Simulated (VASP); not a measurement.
# HfO2: structure and properties in VASP

What structure does HfO2 take at this level, and what are its properties? The steps: relaxing cell and atoms (PBE), second relaxation, density, ELF and potential (PBE), band structure (PBE), density of states (PBE), volume scan with PBE, fit for PBE and relaxing the atoms (PBE), changed input. The start is a computed cell from the Materials Project.

Calculated with VASP 6.6.1; PBE; plane waves and PAW (Hf_pv, O).

**1. Starting point**

Before any relaxation, the start is as follows. Symmetry: P4_2/nmc, No. 137, tetragonal system. Conventional cell: a = 3.558 Å, b = 3.558 Å, c = 5.172 Å, α = 90.00°, β = 90.00°, γ = 90.00°. Nearest to Hf lie 8 O at 2.05 to 2.37 Å. Nearest to O lie 4 Hf at 2.05 to 2.37 Å. Farther neighbours and most contacts between anions are not listed.

**2. Relaxing cell and atoms (PBE)**

Properties are meant for the cell that this level of theory prefers, so cell and atoms are relaxed first (ISIF = 3) until forces and stress are small; EDIFFG sets the threshold. PBE, the usual starting point, adds the gradient of the density.

Input file INCAR:

```
SYSTEM = HfO2
PREC = Accurate
ENCUT = 520
EDIFF = 1E-06
NELM = 100
ISMEAR = 0
SIGMA = 0.05
LREAL = .FALSE.
ALGO = Normal
GGA = PE
NBANDS = 28
LASPH = .TRUE.
LORBIT = 11
LWAVE = .FALSE.
LCHARG = .FALSE.
KPAR = 4
IBRION = 2
NSW = 60
ISIF = 3
EDIFFG = -0.01
```

Input file POSCAR:

```
HfO2
1.0
    3.5580193300      0.0000000000      0.0000000000
    0.0000000000      3.5580193300      0.0000000000
    0.0000000000      0.0000000000      5.1718612100
Hf O
2 4
Direct
    0.5000000000      0.5000000000      0.5000000000
    0.0000000000      0.0000000000      0.0000000000
    0.0000000000      0.5000000000      0.6972078800
    0.5000000000      0.0000000000      0.8027921200
    0.5000000000      0.0000000000      0.3027921200
    0.0000000000      0.5000000000      0.1972078800
```

Input file KPOINTS:

```
Automatic mesh
0
Gamma
6 6 4
0 0 0
```

PAW data sets: Hf_pv and O (PBE family, release 64).

The run is started by

```sh
$ mpirun -np 4 vasp_std
```

Output:

```text
[banner, memory and clock lines left out]
running    4 mpi-ranks, on    1 nodes
 distrk:  each k-point on    1 cores,    4 groups
 distr:  one band on    1 cores,    1 groups

 POSCAR found type information on POSCAR HfO
 POSCAR found :  2 types and       6 ions
 LDA part: xc-table for (Slater+PW92), standard interpolation
 POSCAR, INCAR and KPOINTS ok, starting setup
 FFT: planning ... GRIDC
 FFT: planning ... GRID_SOFT
 FFT: planning ... GRID
 WAVECAR not read
 entering main loop
       N       E                     dE             d eps       ncg     rms          rms(c)
DAV:   1     0.252611832217E+03    0.25261E+03   -0.25331E+04  1680   0.157E+03
DAV:   2    -0.584828851995E+02   -0.31109E+03   -0.30399E+03  2160   0.379E+02
DAV:   3    -0.716081304984E+02   -0.13125E+02   -0.13089E+02  2004   0.729E+01
DAV:   4    -0.717349352459E+02   -0.12680E+00   -0.12672E+00  2220   0.792E+00
DAV:   5    -0.717359530110E+02   -0.10178E-02   -0.10176E-02  2128   0.669E-01    0.748E+01
DAV:   6    -0.608251898879E+02    0.10911E+02   -0.58290E+01  1904   0.422E+01    0.623E+01
DAV:   7    -0.606914249963E+02    0.13376E+00   -0.23718E+00  2076   0.105E+01    0.364E+01
DAV:   8    -0.606827638130E+02    0.86612E-02   -0.22845E-01  2024   0.394E+00    0.668E+00
DAV:   9    -0.606659821410E+02    0.16782E-01   -0.74818E-02  1896   0.182E+00    0.258E+00
DAV:  10    -0.606653666634E+02    0.61548E-03   -0.74665E-03  2096   0.578E-01    0.796E-02
DAV:  11    -0.606654296109E+02   -0.62948E-04   -0.47107E-04  2064   0.145E-01    0.146E-01
DAV:  12    -0.606654588781E+02   -0.29267E-04   -0.55681E-05  2104   0.452E-02    0.137E-01
DAV:  13    -0.606654611246E+02   -0.22465E-05   -0.34343E-06  1912   0.129E-02    0.231E-03
DAV:  14    -0.606654615546E+02   -0.43005E-06   -0.32966E-07  1140   0.385E-03
   1 F= -.60665462E+02 E0= -.60665462E+02  d E =-.606655E+02
 curvature:   0.00 expect dE= 0.000E+00 dE for cont linesearch  0.000E+00
 trial: gam= 0.00000 g(F)=  0.189E-02 g(S)=  0.172E+00 ort = 0.000E+00 (trialstep = 0.100E+01)
 search vector abs. value=  0.174E+00
 bond charge predicted
       N       E                     dE             d eps       ncg     rms          rms(c)
DAV:   1    -0.614785812270E+02   -0.81312E+00   -0.22524E+01  1704   0.345E+01    0.169E+01
DAV:   2    -0.607607235085E+02    0.71786E+00   -0.36945E+00  1824   0.113E+01    0.398E+00
DAV:   3    -0.606462768050E+02    0.11445E+00   -0.16128E-01  1944   0.280E+00    0.223E+00
DAV:   4    -0.606187909964E+02    0.27486E-01   -0.92379E-02  1992   0.194E+00    0.185E+00
DAV:   5    -0.606191474962E+02   -0.35650E-03   -0.34756E-03  2108   0.347E-01    0.218E+00
DAV:   6    -0.606203894008E+02   -0.12419E-02   -0.49823E-03  1828   0.406E-01    0.224E+00
DAV:   7    -0.606191044780E+02    0.12849E-02   -0.18546E-03  1908   0.232E-01    0.186E+00
DAV:   8    -0.606190765538E+02    0.27924E-04   -0.45937E-05  2116   0.425E-02    0.175E+00
DAV:   9    -0.606189342340E+02    0.14232E-03   -0.69096E-05  1880   0.451E-02    0.157E+00
DAV:  10    -0.606188060420E+02    0.12819E-03   -0.83299E-05  1892   0.429E-02    0.137E+00
DAV:  11    -0.606186956586E+02    0.11038E-03   -0.10841E-04  1868   0.534E-02    0.965E-01
DAV:  12    -0.606185986760E+02    0.96983E-04   -0.20589E-04  1852   0.730E-02    0.460E-01
DAV:  13    -0.606185746292E+02    0.24047E-04   -0.65605E-05  2088   0.408E-02    0.179E-01
DAV:  14    -0.606185697378E+02    0.48914E-05   -0.13121E-05  1788   0.185E-02    0.550E-02
DAV:  15    -0.606185689404E+02    0.79737E-06   -0.18746E-06   984   0.705E-03
   2 F= -.60618569E+02 E0= -.60618569E+02  d E =0.468926E-01
[... from here on, the cycles between the ionic steps are left out ...]
   3 F= -.60698360E+02 E0= -.60698360E+02  d E =-.328980E-01
   4 F= -.60698357E+02 E0= -.60698357E+02  d E =-.328950E-01
   5 F= -.60698744E+02 E0= -.60698744E+02  d E =-.387163E-03
   6 F= -.60699440E+02 E0= -.60699440E+02  d E =-.108302E-02
   7 F= -.60698747E+02 E0= -.60698747E+02  d E =-.390897E-03
   8 F= -.60699530E+02 E0= -.60699530E+02  d E =-.117314E-02
   9 F= -.60699789E+02 E0= -.60699789E+02  d E =-.259377E-03
 trial-energy change:   -0.000259  1 .order   -0.000264   -0.000397   -0.000131
 step:   1.0765(harm=  1.0083)  dis= 0.00366  next Energy=   -60.699827 (dE=-0.298E-03)
 bond charge predicted
       N       E                     dE             d eps       ncg     rms          rms(c)
DAV:   1    -0.606998464288E+02   -0.56788E-04   -0.45710E-02  1680   0.138E+00    0.115E-01
DAV:   2    -0.606998406010E+02    0.58278E-05   -0.95171E-04  1984   0.186E-01    0.582E-02
DAV:   3    -0.606998250471E+02    0.15554E-04   -0.20747E-05  2096   0.312E-02    0.364E-02
DAV:   4    -0.606998175438E+02    0.75032E-05   -0.25006E-05  1904   0.356E-02    0.171E-02
DAV:   5    -0.606998172112E+02    0.33262E-06   -0.25999E-06  1576   0.112E-02
  10 F= -.60699817E+02 E0= -.60699817E+02  d E =-.287471E-03
 curvature:  -0.97 expect dE=-0.784E-04 dE for cont linesearch -0.145E-05
 trial: gam= 0.19903 g(F)=  0.189E-05 g(S)=  0.785E-04 ort =-0.421E-04 (trialstep = 0.755E+00)
 search vector abs. value=  0.111E-03
 reached required accuracy - stopping structural energy minimisation
```

The job ended after 41 s (4 MPI ranks of AMD EPYC 9R45, shared host; peak memory 0.75 GiB).

The logs omit lines about the potential files and the build; timing stands in the text.

Parts of OUTCAR (step 2):

```text
ion  position               nearest neighbor table
   1  0.500  0.500  0.500-   3 2.05   5 2.05   5 2.05   3 2.05   4 2.37   4 2.37   6 2.37   6 2.37
                             2 3.61   2 3.61   2 3.61   2 3.61   2 3.61   2 3.61   2 3.61   2 3.61
   2  0.000  0.000  0.000-   4 2.05   6 2.05   6 2.05   4 2.05   3 2.37   5 2.37   3 2.37   5 2.37
                             1 3.61   1 3.61   1 3.61   1 3.61   1 3.61   1 3.61   1 3.61   1 3.61
   3  0.000  0.500  0.697-   1 2.05   1 2.05   2 2.37   2 2.37
   4  0.500  0.000  0.803-   2 2.05   2 2.05   1 2.37   1 2.37
   5  0.500  0.000  0.303-   1 2.05   1 2.05   2 2.37   2 2.37
   6  0.000  0.500  0.197-   2 2.05   2 2.05   1 2.37   1 2.37

  LATTYP: Found a simple tetragonal cell.
 ALAT       =     3.5580193300
 C/A-ratio  =     1.4535787275

 Subroutine GETGRP returns: Found 16 space group operations
 (whereof  8 operations were pure point group operations)

The static configuration has the point symmetry D_2d.
 The point group associated with its full space group is D_4h.

 Found     30 irreducible k-points:

   k-points           NKPTS =     30   k-points in BZ     NKDIM =     30   number of bands    NBANDS=     28

   dimension x,y,z NGX =    28 NGY =   28 NGZ =   40
   dimension x,y,z NGXF=    56 NGYF=   56 NGZF=   80

   ENCUT  =  520.0 eV  38.22 Ry    6.18 a.u.   6.62  6.62  9.62*2*pi/ulx,y,z

   NELECT =      44.0000    total number of electrons

 k-points in reciprocal lattice and weights: Automatic mesh
   0.00000000  0.00000000  0.00000000       0.007
   0.16666667  0.00000000  0.00000000       0.028
   0.33333333  0.00000000  0.00000000       0.028
   0.50000000  0.00000000  0.00000000       0.014
   0.16666667  0.16666667  0.00000000       0.028
   0.33333333  0.16666667  0.00000000       0.056
   0.50000000  0.16666667  0.00000000       0.028
   0.33333333  0.33333333  0.00000000       0.028
   0.50000000  0.33333333  0.00000000       0.028
[...]
0.50000000  0.33333333  0.50000000       0.028
   0.50000000  0.50000000  0.50000000       0.007

 average (electrostatic) potential at core
       1 -37.6036       2 -37.6036       3 -70.0218       4 -70.0218       5 -70.0218
       6 -70.0218

 E-fermi :   3.5683

 k-point     1 :       0.0000    0.0000    0.0000
  band No.  band energies     occupation
    ...
     18       1.9703      2.00000
     19       2.5403      2.00000
     20       3.1514      2.00000
     21       3.2142      2.00000
     22       3.2142      2.00000
     23       7.9685      0.00000
     24       7.9742      0.00000
     25       9.1818      0.00000
     26       9.3430      0.00000
     27       9.6749      0.00000
    ...

 k-point     2 :       0.1667    0.0000    0.0000
  band No.  band energies     occupation
    ...
     18       1.7490      2.00000
     19       2.5694      2.00000
     20       2.7341      2.00000
     21       3.0294      2.00000
     22       3.2024      2.00000
     23       8.2469      0.00000
     24       8.4052      0.00000
     25       9.1069      0.00000
     26       9.3383      0.00000
     27      10.2501      0.00000
    ...

 k-point     3 :       0.3333    0.0000    0.0000
  band No.  band energies     occupation
    ...
     18       1.1141      2.00000
     19       1.8545      2.00000
     20       2.4146      2.00000
     21       2.9982      2.00000
     22       3.2353      2.00000
     23       8.4065      0.00000
     24       8.6489      0.00000
     25       9.0568      0.00000
     26       9.3515      0.00000
     27      10.5195      0.00000
    ...

  Total       -0.0577053     -0.0577053     -0.0557276      0.0000000      0.0000000      0.0000000
  in kB       -1.3722034     -1.3722034     -1.3251753      0.0000000      0.0000000      0.0000000
  external PRESSURE =      -1.3565274 kB  Pullay stress =       0.0000000 kB

  energy-cutoff  :      520.00
  volume of cell :       67.38
      direct lattice vectors                 reciprocal lattice vectors
     3.589383480  0.000000000 -0.000000000     0.278599377  0.000000000  0.000000000
     0.000000000  3.589383480  0.000000000     0.000000000  0.278599377  0.000000000
    -0.000000000  0.000000000  5.229594865     0.000000000  0.000000000  0.191219401

 POSITION                                       TOTAL-FORCE (eV/Angst)
 -----------------------------------------------------------------------------------
      1.79469      1.79469      2.61480        -0.000000      0.000000      0.000000
      0.00000      0.00000     -0.00000        -0.000000     -0.000000      0.000000
     -0.00000      1.79469      3.63385         0.000000     -0.000000     -0.003132
      1.79469      0.00000      4.21055        -0.000000     -0.000000      0.003132
      1.79469      0.00000      1.59575        -0.000000      0.000000      0.003132
     -0.00000      1.79469      1.01905         0.000000     -0.000000     -0.003132
 -----------------------------------------------------------------------------------
    total drift:                                0.000000      0.000000      0.000000

  FREE ENERGIE OF THE ION-ELECTRON SYSTEM (eV)
  ---------------------------------------------------
  free  energy   TOTEN  =       -60.6998172112 eV

  energy  without entropy=      -60.6998172112  energy(sigma->0) =      -60.69981721

 reached required accuracy - stopping structural energy minimisation

 total charge
# of ion       s       p       d       tot
------------------------------------------
    1        0.308   6.576   1.442   8.325
    2        0.308   6.576   1.442   8.325
    3        1.563   3.546   0.000   5.109
    4        1.563   3.546   0.000   5.109
    5        1.563   3.546   0.000   5.109
    6        1.563   3.546   0.000   5.109
--------------------------------------------------
tot          6.869  27.334   2.883  37.086

[... 3 further parts left out ...]
```

CONTCAR:

```
HfO2
   1.00000000000000
     3.5893834801629514    0.0000000000000000   -0.0000000000000000
     0.0000000000000000    3.5893834801629514    0.0000000000000000
    -0.0000000000000000    0.0000000000000000    5.2295948653212250
  Hf              O
     2     4
Direct
     0.5000000000000000    0.5000000000000000    0.5000000000000000
     0.0000000000000000    0.0000000000000000    0.0000000000000000
     0.0000000000000000    0.5000000000000000    0.6948618607167942
     0.5000000000000000    0.0000000000000000    0.8051381392832058
     0.5000000000000000    0.0000000000000000    0.3051381392832057
     0.0000000000000000    0.5000000000000000    0.1948618607167942
```

The gap is read on the k-mesh alone, so it is an upper bound where the band edges lie off the mesh. Harder data sets than Hf_pv exist (the GW ones), and pressures, volumes and forces can shift noticeably with them. The run keeps the 16 symmetry operations of its start, so it cannot find a distortion of lower symmetry.

The steps of the relaxation:

```tsv
step	energy less that of the first step (eV)	largest force (eV/Å)	pressure (GPa)	volume (Å³)
1	0.0000	0.0991	6.53	65.47
2	0.0469	0.2506	-9.00	69.78
3	-0.0329	0.0467	-0.10	67.12
4	-0.0329	0.0438	0.12	67.08
5	-0.0333	0.0398	0.12	67.11
6	-0.0340	0.0271	0.10	67.22
7	-0.0333	0.0019	0.08	67.43
8	-0.0341	0.0205	0.08	67.27
9	-0.0343	0.0094	-0.05	67.34
10	-0.0344	0.0031	-0.14	67.38
```

```tsv
conventional cell, symmetrised	before	after	change
a (Å)	3.558	3.589	+0.9 %
b (Å)	3.558	3.589	+0.9 %
c (Å)	5.172	5.230	+1.1 %
volume (Å³/atom)	10.91	11.23	+2.9 %
```

The atoms that moved most (Å, as changes of fractional coordinates times the final cell):

```tsv
atom	dx	dy	dz	length
O5	0.000	0.000	0.012	0.012
O6	0.000	0.000	-0.012	0.012
O3	0.000	0.000	-0.012	0.012
O4	0.000	0.000	0.012	0.012
```

The relaxed structure:

```cif
data_structure
_symmetry_space_group_name_H-M 'P 1'
_symmetry_Int_Tables_number 1
_cell_length_a 3.5894
_cell_length_b 3.5894
_cell_length_c 5.2296
_cell_angle_alpha 90.000
_cell_angle_beta 90.000
_cell_angle_gamma 90.000
_cell_volume 67.38
loop_
_atom_site_label
_atom_site_type_symbol
_atom_site_fract_x
_atom_site_fract_y
_atom_site_fract_z
_atom_site_occupancy
Hf1 Hf 0.50000 0.50000 0.50000 1
Hf2 Hf 0.00000 0.00000 0.00000 1
O3 O 0.00000 0.50000 0.69486 1
O4 O 0.50000 0.00000 0.80514 1
O5 O 0.50000 0.00000 0.30514 1
O6 O 0.00000 0.50000 0.19486 1
```

A gap read on the k-mesh alone can miss the band edges.

Numbers from this step:

| Quantity | Value |
| --- | --- |
| electrons | 44 |
| bands | 28 |
| irreducible k-points | 30 |
| symmetry operations | 16 |
| free energy (TOTEN) | -60.6998 eV |
| Fermi energy | 3.568 eV |
| pressure | -0.1357 GPa |
| metallic | no |
| valence top at k | 0, 0, 0.5 |
| conduction bottom at k | 0, 0, 0 |
| least direct gap at k | 0, 0, 0 |
| SCF cycles over all ionic steps | 79 |
| gap on the k-mesh | 4.681 eV |
| least direct gap on the k-mesh | 4.754 eV |

It ends with a largest force of 0.003 eV/Å and a pressure of -0.14 GPa.

[end of part 1 of 5]

[Lines on the potential files, build, host, timing and source positions are cut from VASP's logs without a mark.]

[Logs are printed without paths, hosts, clocks, repeated set-up lines and the standing remarks that a program may print on its own settings, such as how far it seeks lower states.]

[Hosts, paths, dates, database ids (printed as entryN), source tags and the programs' standing remarks are cut or masked in the printed files.]

[A measured line is paired with the nearest computed mode of its activity, which favours agreement.]

[In band tables of VASP the shares of atoms and orbitals are scaled to a sum of 1 inside the atoms' spheres.]
